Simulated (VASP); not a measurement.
# Ca4Zn7Sb8 (a cell with a defect) in VASP: further runs

The runs below take Ca4Zn7Sb8 (a cell with a defect) through single point, with PBE.

All numbers are computed with VASP 6.6.1; they aren't measurements. Logs are shortened: lines on timing, memory, paths and dates and some standing lists are left out, and cuts for length are marked.

**1. The crystal as given**

The cell holds a defect, 19 atoms: a = 8.994 Å, b = 8.994 Å, c = 7.559 Å, α = 90.00°, β = 90.00°, γ = 120.00°.

**2. Single point, PBE**

Contents of INCAR:

```
PREC = Accurate ; ENCUT = 520
EDIFF = 1E-7 ; ISMEAR = 0
SIGMA = 0.1 ; LREAL = Auto
LASPH = T ; NELM = 100
ALGO = Fast ; ISIF = 2
LWAVE = F ; LCHARG = T
GGA = PE ; LELF = T
LVHAR = T ; NBANDS = 97
```

Contents of KPOINTS:

```
regular mesh
0
Gamma
  2 2 2
```

Contents of POSCAR:

```
Ca4Zn7Sb8
1.0
    8.9944926200      0.0000003600      0.0000000000
   -4.4972460000      7.7894592800      0.0000000000
    0.0000000000      0.0000000000      7.5585330000
Zn Ca Sb
7 4 8
Direct
    0.1753877635      0.3371816762      0.6424005822
    0.3399174842      0.1610128293      0.3720643940
    0.3399173860      0.6778745081      0.3720651878
    0.6591994083      0.3384253859      0.6314873534
    0.8239857452      0.1614758686      0.3525401027
    0.6592029421      0.8197563570      0.6314870888
    0.9426427888      0.7207974853      0.4576952962
    0.0007469128      0.0103650326     -0.0006437757
    0.0007480589      0.4893566887     -0.0006436434
    0.5163524600      0.0076636660      0.0016603751
    0.4842340201      0.4916022651     -0.0056346913
    0.1695330552      0.3342520765      0.2678035539
    0.3262510866      0.1497976741      0.7353761636
    0.1817514373      0.8403614037      0.2278783462
    0.3262527787      0.6754294096      0.7353762959
    0.6754353801      0.3519575183      0.2635772047
    0.8303361530      0.1646561918      0.7282534852
    0.6754333000      0.8224473005      0.2635742941
    0.8278708743      0.6634236750      0.7736304121
```

Potentials or basis: VASP PAW PBE potentials, release 64 (Zn, Ca_sv, Sb).

The run is started by

```
cat potpaw_PBE.64/Zn/POTCAR potpaw_PBE.64/Ca_sv/POTCAR potpaw_PBE.64/Sb/POTCAR > POTCAR
mpirun -np 1 vasp_std > vasp.out
```

OUTCAR:

```text
PREC = Accurate
   ENCUT = 520
   EDIFF = 1E-7
   ISMEAR = 0
   LREAL = Auto
   LASPH = T
   NELM = 100
   ISIF = 2
   GGA = PE

 ion  position               nearest neighbor table
   1  0.175  0.337  0.642-  13 2.73  15 2.73  17 2.76  12 2.83
   2  0.340  0.161  0.372-  14 2.73  16 2.75  13 2.75  12 2.79
   3  0.340  0.678  0.372-  14 2.73  18 2.75  15 2.75  12 2.79
   4  0.659  0.338  0.631-  13 2.72  19 2.75  16 2.78  17 2.78
   5  0.824  0.161  0.353-  18 2.73  16 2.73  12 2.77  17 2.84
   6  0.659  0.820  0.631-  15 2.72  19 2.75  18 2.78  17 2.78
   7  0.943  0.721  0.458-  14 2.55  19 2.55  16 3.31  18 3.31
   8  0.001  0.010  0.999-  19 3.20  13 3.23  18 3.23  14 3.23  12 3.24  17 3.26
   9  0.001  0.489  0.999-  19 3.20  15 3.23  16 3.23  14 3.23  12 3.24  17 3.26
  10  0.516  0.008  0.002-  14 3.12  17 3.20  15 3.29  13 3.29  16 3.34  18 3.34
  11  0.484  0.492  0.994-  19 3.15  12 3.21  18 3.29  16 3.29  13 3.31  15 3.31
  12  0.170  0.334  0.268-   5 2.77   3 2.79   2 2.79   1 2.83  11 3.21   8 3.24   9 3.24
  13  0.326  0.150  0.735-   4 2.72   1 2.73   2 2.75   8 3.23  10 3.29  11 3.31
  14  0.182  0.840  0.228-   7 2.55   2 2.73   3 2.73  10 3.12   9 3.23   8 3.23
  15  0.326  0.675  0.735-   6 2.72   1 2.73   3 2.75   9 3.23  10 3.29  11 3.31
  16  0.675  0.352  0.264-   5 2.73   2 2.75   4 2.78   9 3.23  11 3.29   7 3.31  10 3.34
  17  0.830  0.165  0.728-   1 2.76   6 2.78   4 2.78   5 2.84  10 3.20   9 3.26   8 3.26
  18  0.675  0.822  0.264-   5 2.73   3 2.75   6 2.78   8 3.23  11 3.29   7 3.31  10 3.34
  19  0.828  0.663  0.774-   7 2.55   4 2.75   6 2.75  11 3.15   8 3.20   9 3.20

  LATTYP: Found a hexagonal cell.
 ALAT       =     8.9944926200
 C/A-ratio  =     0.8403512371

  Lattice vectors:

 A1 = (   8.9944926200,   0.0000003600,   0.0000000000)
 A2 = (  -4.4972460000,   7.7894592800,   0.0000000000)
 A3 = (   0.0000000000,   0.0000000000,   7.5585330000)

Analysis of symmetry for initial positions (statically):
=====================================================================
 Subroutine PRICEL returns:
 Original cell was already a primitive cell.

 Routine SETGRP: Setting up the symmetry group for a
 hexagonal supercell.

 Subroutine GETGRP returns: Found  1 space group operations
 (whereof  1 operations were pure point group operations)
 out of a pool of 24 trial point group operations.

The static configuration has the point symmetry C_1 .

Analysis of symmetry for dynamics (positions and initial velocities):
=====================================================================
 Subroutine PRICEL returns:
 Original cell was already a primitive cell.

 Routine SETGRP: Setting up the symmetry group for a
 hexagonal supercell.

 Subroutine GETGRP returns: Found  1 space group operations
 (whereof  1 operations were pure point group operations)
 out of a pool of 24 trial point group operations.

The dynamic configuration has the point symmetry C_1 .

 Subroutine INISYM returns: Found  1 space group operations
 (whereof  1 operations are pure point group operations),
 and found     1 'primitive' translations

----------------------------------------------------------------------------------------

                                     Primitive cell

  volume of cell :     529.5677

  direct lattice vectors                    reciprocal lattice vectors
     8.994492620  0.000000360  0.000000000     0.111179143  0.064189302  0.000000000
    -4.497246000  7.789459280  0.000000000    -0.000000005  0.128378613  0.000000000
     0.000000000  0.000000000  7.558533000     0.000000000  0.000000000  0.132300805

  length of vectors
     8.994492620  8.994492618  7.558533000     0.128378613  0.128378613  0.132300805

  position of ions in fractional coordinates (direct lattice)
     0.175387763  0.337181676  0.642400582
     0.339917484  0.161012829  0.372064394
     0.339917386  0.677874508  0.372065188
     0.659199408  0.338425386  0.631487353
     0.823985745  0.161475869  0.352540103
     0.659202942  0.819756357  0.631487089
[... 11 lines left out ...]
     0.675433300  0.822447301  0.263574294
     0.827870874  0.663423675  0.773630412

  ion indices of the primitive-cell ions
   primitive index   ion index
                 1           1
                 2           2
                 3           3
                 4           4
                 5           5
                 6           6
[... 11 lines left out ...]
                18          18
                19          19

----------------------------------------------------------------------------------------

 KPOINTS: regular mesh

Automatic generation of k-mesh.
 Grid dimensions read from file:
 generate k-points for:    2    2    2

 Generating k-lattice:

  Cartesian coordinates                     Fractional coordinates (reciprocal lattice)
     0.055589571  0.032094651  0.000000000     0.500000000 -0.000000000  0.000000000
    -0.000000003  0.064189306  0.000000000    -0.000000000  0.500000000  0.000000000
     0.000000000  0.000000000  0.066150402     0.000000000  0.000000000  0.500000000

  Length of vectors
     0.064189306  0.064189306  0.066150402

  Shift w.r.t. Gamma in fractional coordinates (k-lattice)
     0.000000000  0.000000000  0.000000000

 Subroutine IBZKPT returns following result:
 ===========================================

 Found      8 irreducible k-points:

 Following reciprocal coordinates:
            Coordinates               Weight
  0.000000  0.000000  0.000000      1.000000
  0.500000 -0.000000  0.000000      1.000000
  0.000000  0.500000  0.000000      1.000000
  0.500000  0.500000  0.000000      1.000000
  0.000000  0.000000  0.500000      1.000000
  0.500000 -0.000000  0.500000      1.000000
  0.000000  0.500000  0.500000      1.000000
  0.500000  0.500000  0.500000      1.000000
   k-points           NKPTS =      8   k-points in BZ     NKDIM =      8   number of bands    NBANDS=     97
   number of dos      NEDOS =    301   number of ions     NIONS =     19
   total plane-waves  NPLWV = 274400
   dimension x,y,z NGX =    70 NGY =   70 NGZ =   56
   dimension x,y,z NGXF=   140 NGYF=  140 NGZF=  112
   ions per type =               7   4   8
   NGX,Y,Z   is equivalent  to a cutoff of  12.94, 12.94, 12.32 a.u.
   NGXF,Y,Z  is equivalent  to a cutoff of  25.88, 25.88, 24.63 a.u.
 SYSTEM =  unknown system
   PREC   = accura    normal or accurate (medium, high low for compatibility)
   ISTART =      0    job   : 0-new  1-cont  2-samecut
   ICHARG =      2    charge: 1-file 2-atom 10-const
   ISPIN  =      1    spin polarized calculation?
   LNONCOLLINEAR =      F non collinear calculations
   LSORBIT =      F    spin-orbit coupling
   LASPH  =      T    aspherical Exc in radial PAW
   ENCUT  =  520.0 eV  38.22 Ry    6.18 a.u.  16.72 16.72 14.05*2*pi/ulx,y,z
   NELM   =    100;   NELMIN=  2; NELMDL= -5     # of ELM steps
   EDIFF  = 0.1E-06   stopping-criterion for ELM
   LREAL  =      T    real-space projection
   EDIFFG = 0.1E-05   stopping-criterion for IOM
   NSW    =      0    number of steps for IOM
   IBRION =     -1    ionic relax: 0-MD 1-quasi-New 2-CG
   NFREE  =      0    steps in history (QN), initial steepest desc. (CG)
   ISIF   =      2    stress and relaxation
   ISYM   =      2    0-nonsym 1-usesym 2-fastsym
   POTIM  = 0.5000    time-step for ionic-motion
   TEBEG  =    0.0;   TEEND  =   0.0 temperature during run
   PSTRESS=    0.0 pullay stress
   NELECT =     164.0000    total number of electrons
   NUPDOWN=      -1.0000    fix difference up-down
   EMIN   =  10.00;   EMAX   =-10.00  energy-range for DOS
   EFERMI =   0.00;   METHOD = LEGACY
   ISMEAR =     0;   SIGMA  =   0.10  broadening in eV -4-tet -1-fermi 0-gaus
   EFERMI_NEDOS =   21; number of points for ismear=-14 and -15
   IALGO  =     68    algorithm
   IMIX   =      4    mixing-type and parameters
     AMIX     =   0.40;   BMIX     =  1.00
     AMIX_MAG =   1.60;   BMIX_MAG =  1.00
  volume/ion in A,a.u.               =      27.87       188.09
  Fermi-wavevector in a.u.,A,eV,Ry     =   1.107598  2.093057 16.691273  1.226774
  Thomas-Fermi vector in A             =   2.244115
   LORBIT       =      0    0 simple, 1 ext, 2 COOP (PROOUT), +10 PAW based schemes
   GGA     = PE    functional components
   LHFCALC =     F    Hartree Fock is set to
   AEXX    =    0.0000 exact exchange contribution
   IVDW    =     0    specifies the selected vdW correction
   LEPSILON=     F    determine dielectric tensor
   LRPA    =     F    only Hartree local field effects (RPA)
 non-spin polarized calculation
 RMM-DIIS sequential band-by-band and
 Gauss-broadening in eV      SIGMA  =   0.10
  energy-cutoff  :      520.00
  volume of cell :      529.57
 maximum number of plane-waves:     14332
 NGX is ok and might be reduce to    70
   NGX = 33   NGY = 33   NGZ = 29

 number of electron     163.9999989 magnetization

 Free energy of the ion-electron system (eV)
  ---------------------------------------------------
  ext. energy  EPLUGINS =         0.00000000
  ---------------------------------------------------
  free energy    TOTEN  =       -55.79774560 eV

  energy without entropy =      -55.74684530  energy(sigma->0) =      -55.77229545

 E-fermi :   3.5807     XC(G=0):  -9.1618

 val. band max:        3.5559600557   @ k =   0.5000  -0.0000   0.0000
 cond. band min:       3.6027781269   @ k =   0.0000   0.0000   0.5000
 fundamental gap:      0.0468180711
 Fermi energy:         3.5806860652

 k-point     1 :       0.0000    0.0000    0.0000
  band No.  band energies     occupation
      1     -37.5117      2.00000
      2     -37.5019      2.00000
      3     -37.5010      2.00000
      4     -37.4170      2.00000
      5     -18.5535      2.00000
      6     -18.5443      2.00000
[... 86 lines left out ...]
     93       6.3895      0.00000
     94       6.4207      0.00000

 k-point     2 :       0.5000   -0.0000    0.0000
  band No.  band energies     occupation
      1     -37.5117      2.00000
      2     -37.5019      2.00000
      3     -37.5010      2.00000
      4     -37.4170      2.00000
      5     -18.5491      2.00000
      6     -18.5470      2.00000
[... 668 lines left out ...]
     93       6.6267      0.00000
     94       6.7224      0.00000
 [bands above 94 left out]

------------------------ aborting loop because EDIFF is reached ----------------------------------------

  FORCE on cell =-STRESS in cart. coord.  units (eV):
  Direction    XX          YY          ZZ          XY          YZ          ZX
  --------------------------------------------------------------------------------------
  -------------------------------------------------------------------------------------
  Total       -1.8869028     -3.8187116     -3.1194246      1.6726025     -0.7677382     -1.3267460
  in kB       -5.7087182    -11.5532969     -9.4376437      5.0603648     -2.3227486     -4.0139955
  external PRESSURE =      -8.8998863 kB  Pullay stress =       0.0000000 kB

 VOLUME and BASIS-vectors are now :
 -----------------------------------------------------------------------------
  energy-cutoff  :      520.00
  volume of cell :      529.57
      direct lattice vectors                 reciprocal lattice vectors
     8.994492620  0.000000360  0.000000000     0.111179143  0.064189302  0.000000000
    -4.497246000  7.789459280  0.000000000    -0.000000005  0.128378613  0.000000000
     0.000000000  0.000000000  7.558533000     0.000000000  0.000000000  0.132300805

 POSITION                                       TOTAL-FORCE (eV/Angst)
 -----------------------------------------------------------------------------------
      0.06113      2.62646      4.85561         0.000672     -0.000156      0.022266
      2.33327      1.25420      2.81226        -0.002484      0.005162      0.025066
      0.00882      5.28028      2.81227         0.003319     -0.004538      0.025676
      4.40718      2.63615      4.77312         0.018703      0.015481      0.034673
      6.68514      1.25781      2.66469         0.018690      0.010813     -0.018977
      2.24255      6.38546      4.77312         0.022830      0.007844      0.034263
[... 11 lines left out ...]
      2.37643      6.40642      1.99223         0.040364      0.005888      0.000605
      4.46270      5.16771      5.84751         0.044192      0.027617      0.025482
 -----------------------------------------------------------------------------------
    total drift:                               -0.004147      0.001739     -0.007383

  FREE ENERGIE OF THE ION-ELECTRON SYSTEM (eV)
  ---------------------------------------------------
  free  energy   TOTEN  =       -55.7977455958 eV

  energy  without entropy=      -55.7468452972  energy(sigma->0) =      -55.77229545
```

Run time: 19 min. Hardware: 1 thread of Intel Xeon Platinum 8488C (Sapphire Rapids), shared host; peak memory 0.75 GiB.

Results:

| Property | Result |
| --- | --- |
| Free energy | -55.7977 eV |
| Pressure | -0.9 GPa |
| Largest force | 0.443 eV/Å |
| Band gap on the k mesh | none (metal or under the smearing width) |

Forces on the atoms (eV/Å):
```
Zn   0.001  0.000  0.022
Zn  -0.002  0.005  0.025
Zn   0.003 -0.005  0.026
Zn   0.019  0.015  0.035
Zn   0.019  0.011 -0.019
Zn   0.023  0.008  0.034
Zn  -0.316 -0.183 -0.251
Ca   0.020  0.005  0.015
Ca   0.015  0.015  0.015
Ca   0.002  0.001  0.013
Ca   0.033  0.019 -0.008
Sb   0.003  0.000 -0.002
Sb   0.005  0.000  0.018
Sb   0.036  0.021  0.021
Sb   0.004  0.005  0.017
Sb   0.025  0.032  0.003
Sb   0.025  0.017  0.010
Sb   0.040  0.006  0.001
Sb   0.044  0.028  0.025
```

Stress tensor (GPa, compression positive):
```
-0.57  0.51 -0.40
 0.51 -1.16 -0.23
-0.40 -0.23 -0.94
```

Levels at points of the mesh, in eV from the Fermi level:
| k point | band 80 | band 81 | band 82 | band 83 | band 84 | band 85 |
| --- | --- | --- | --- | --- | --- | --- |
| (0.00, 0.00, 0.00) | -0.23 | 0.49 | 0.52 | 0.69 | 0.79 | 0.99 |
| (0.50, 0.00, 0.00) | -0.32 | -0.23 | -0.02 | 0.08 | 1.54 | 1.71 |
| (0.00, 0.50, 0.00) | -0.36 | -0.33 | -0.16 | 0.02 | 1.45 | 1.72 |
| (0.50, 0.50, 0.00) | -0.36 | -0.33 | -0.16 | 0.02 | 1.45 | 1.72 |
| (0.00, 0.00, 0.50) | -0.08 | -0.03 | 0.02 | 0.22 | 0.81 | 1.45 |
| (0.50, 0.00, 0.50) | -0.72 | -0.60 | -0.21 | -0.03 | 1.48 | 1.55 |
| (0.00, 0.50, 0.50) | -0.63 | -0.47 | -0.23 | -0.15 | 1.50 | 1.58 |
| (0.50, 0.50, 0.50) | -0.63 | -0.47 | -0.23 | -0.15 | 1.50 | 1.58 |

Caveat: the k mesh is coarse (spacing up to 0.42 Å⁻¹), so the values aren't converged.

(Continued in part 2 of 2.)
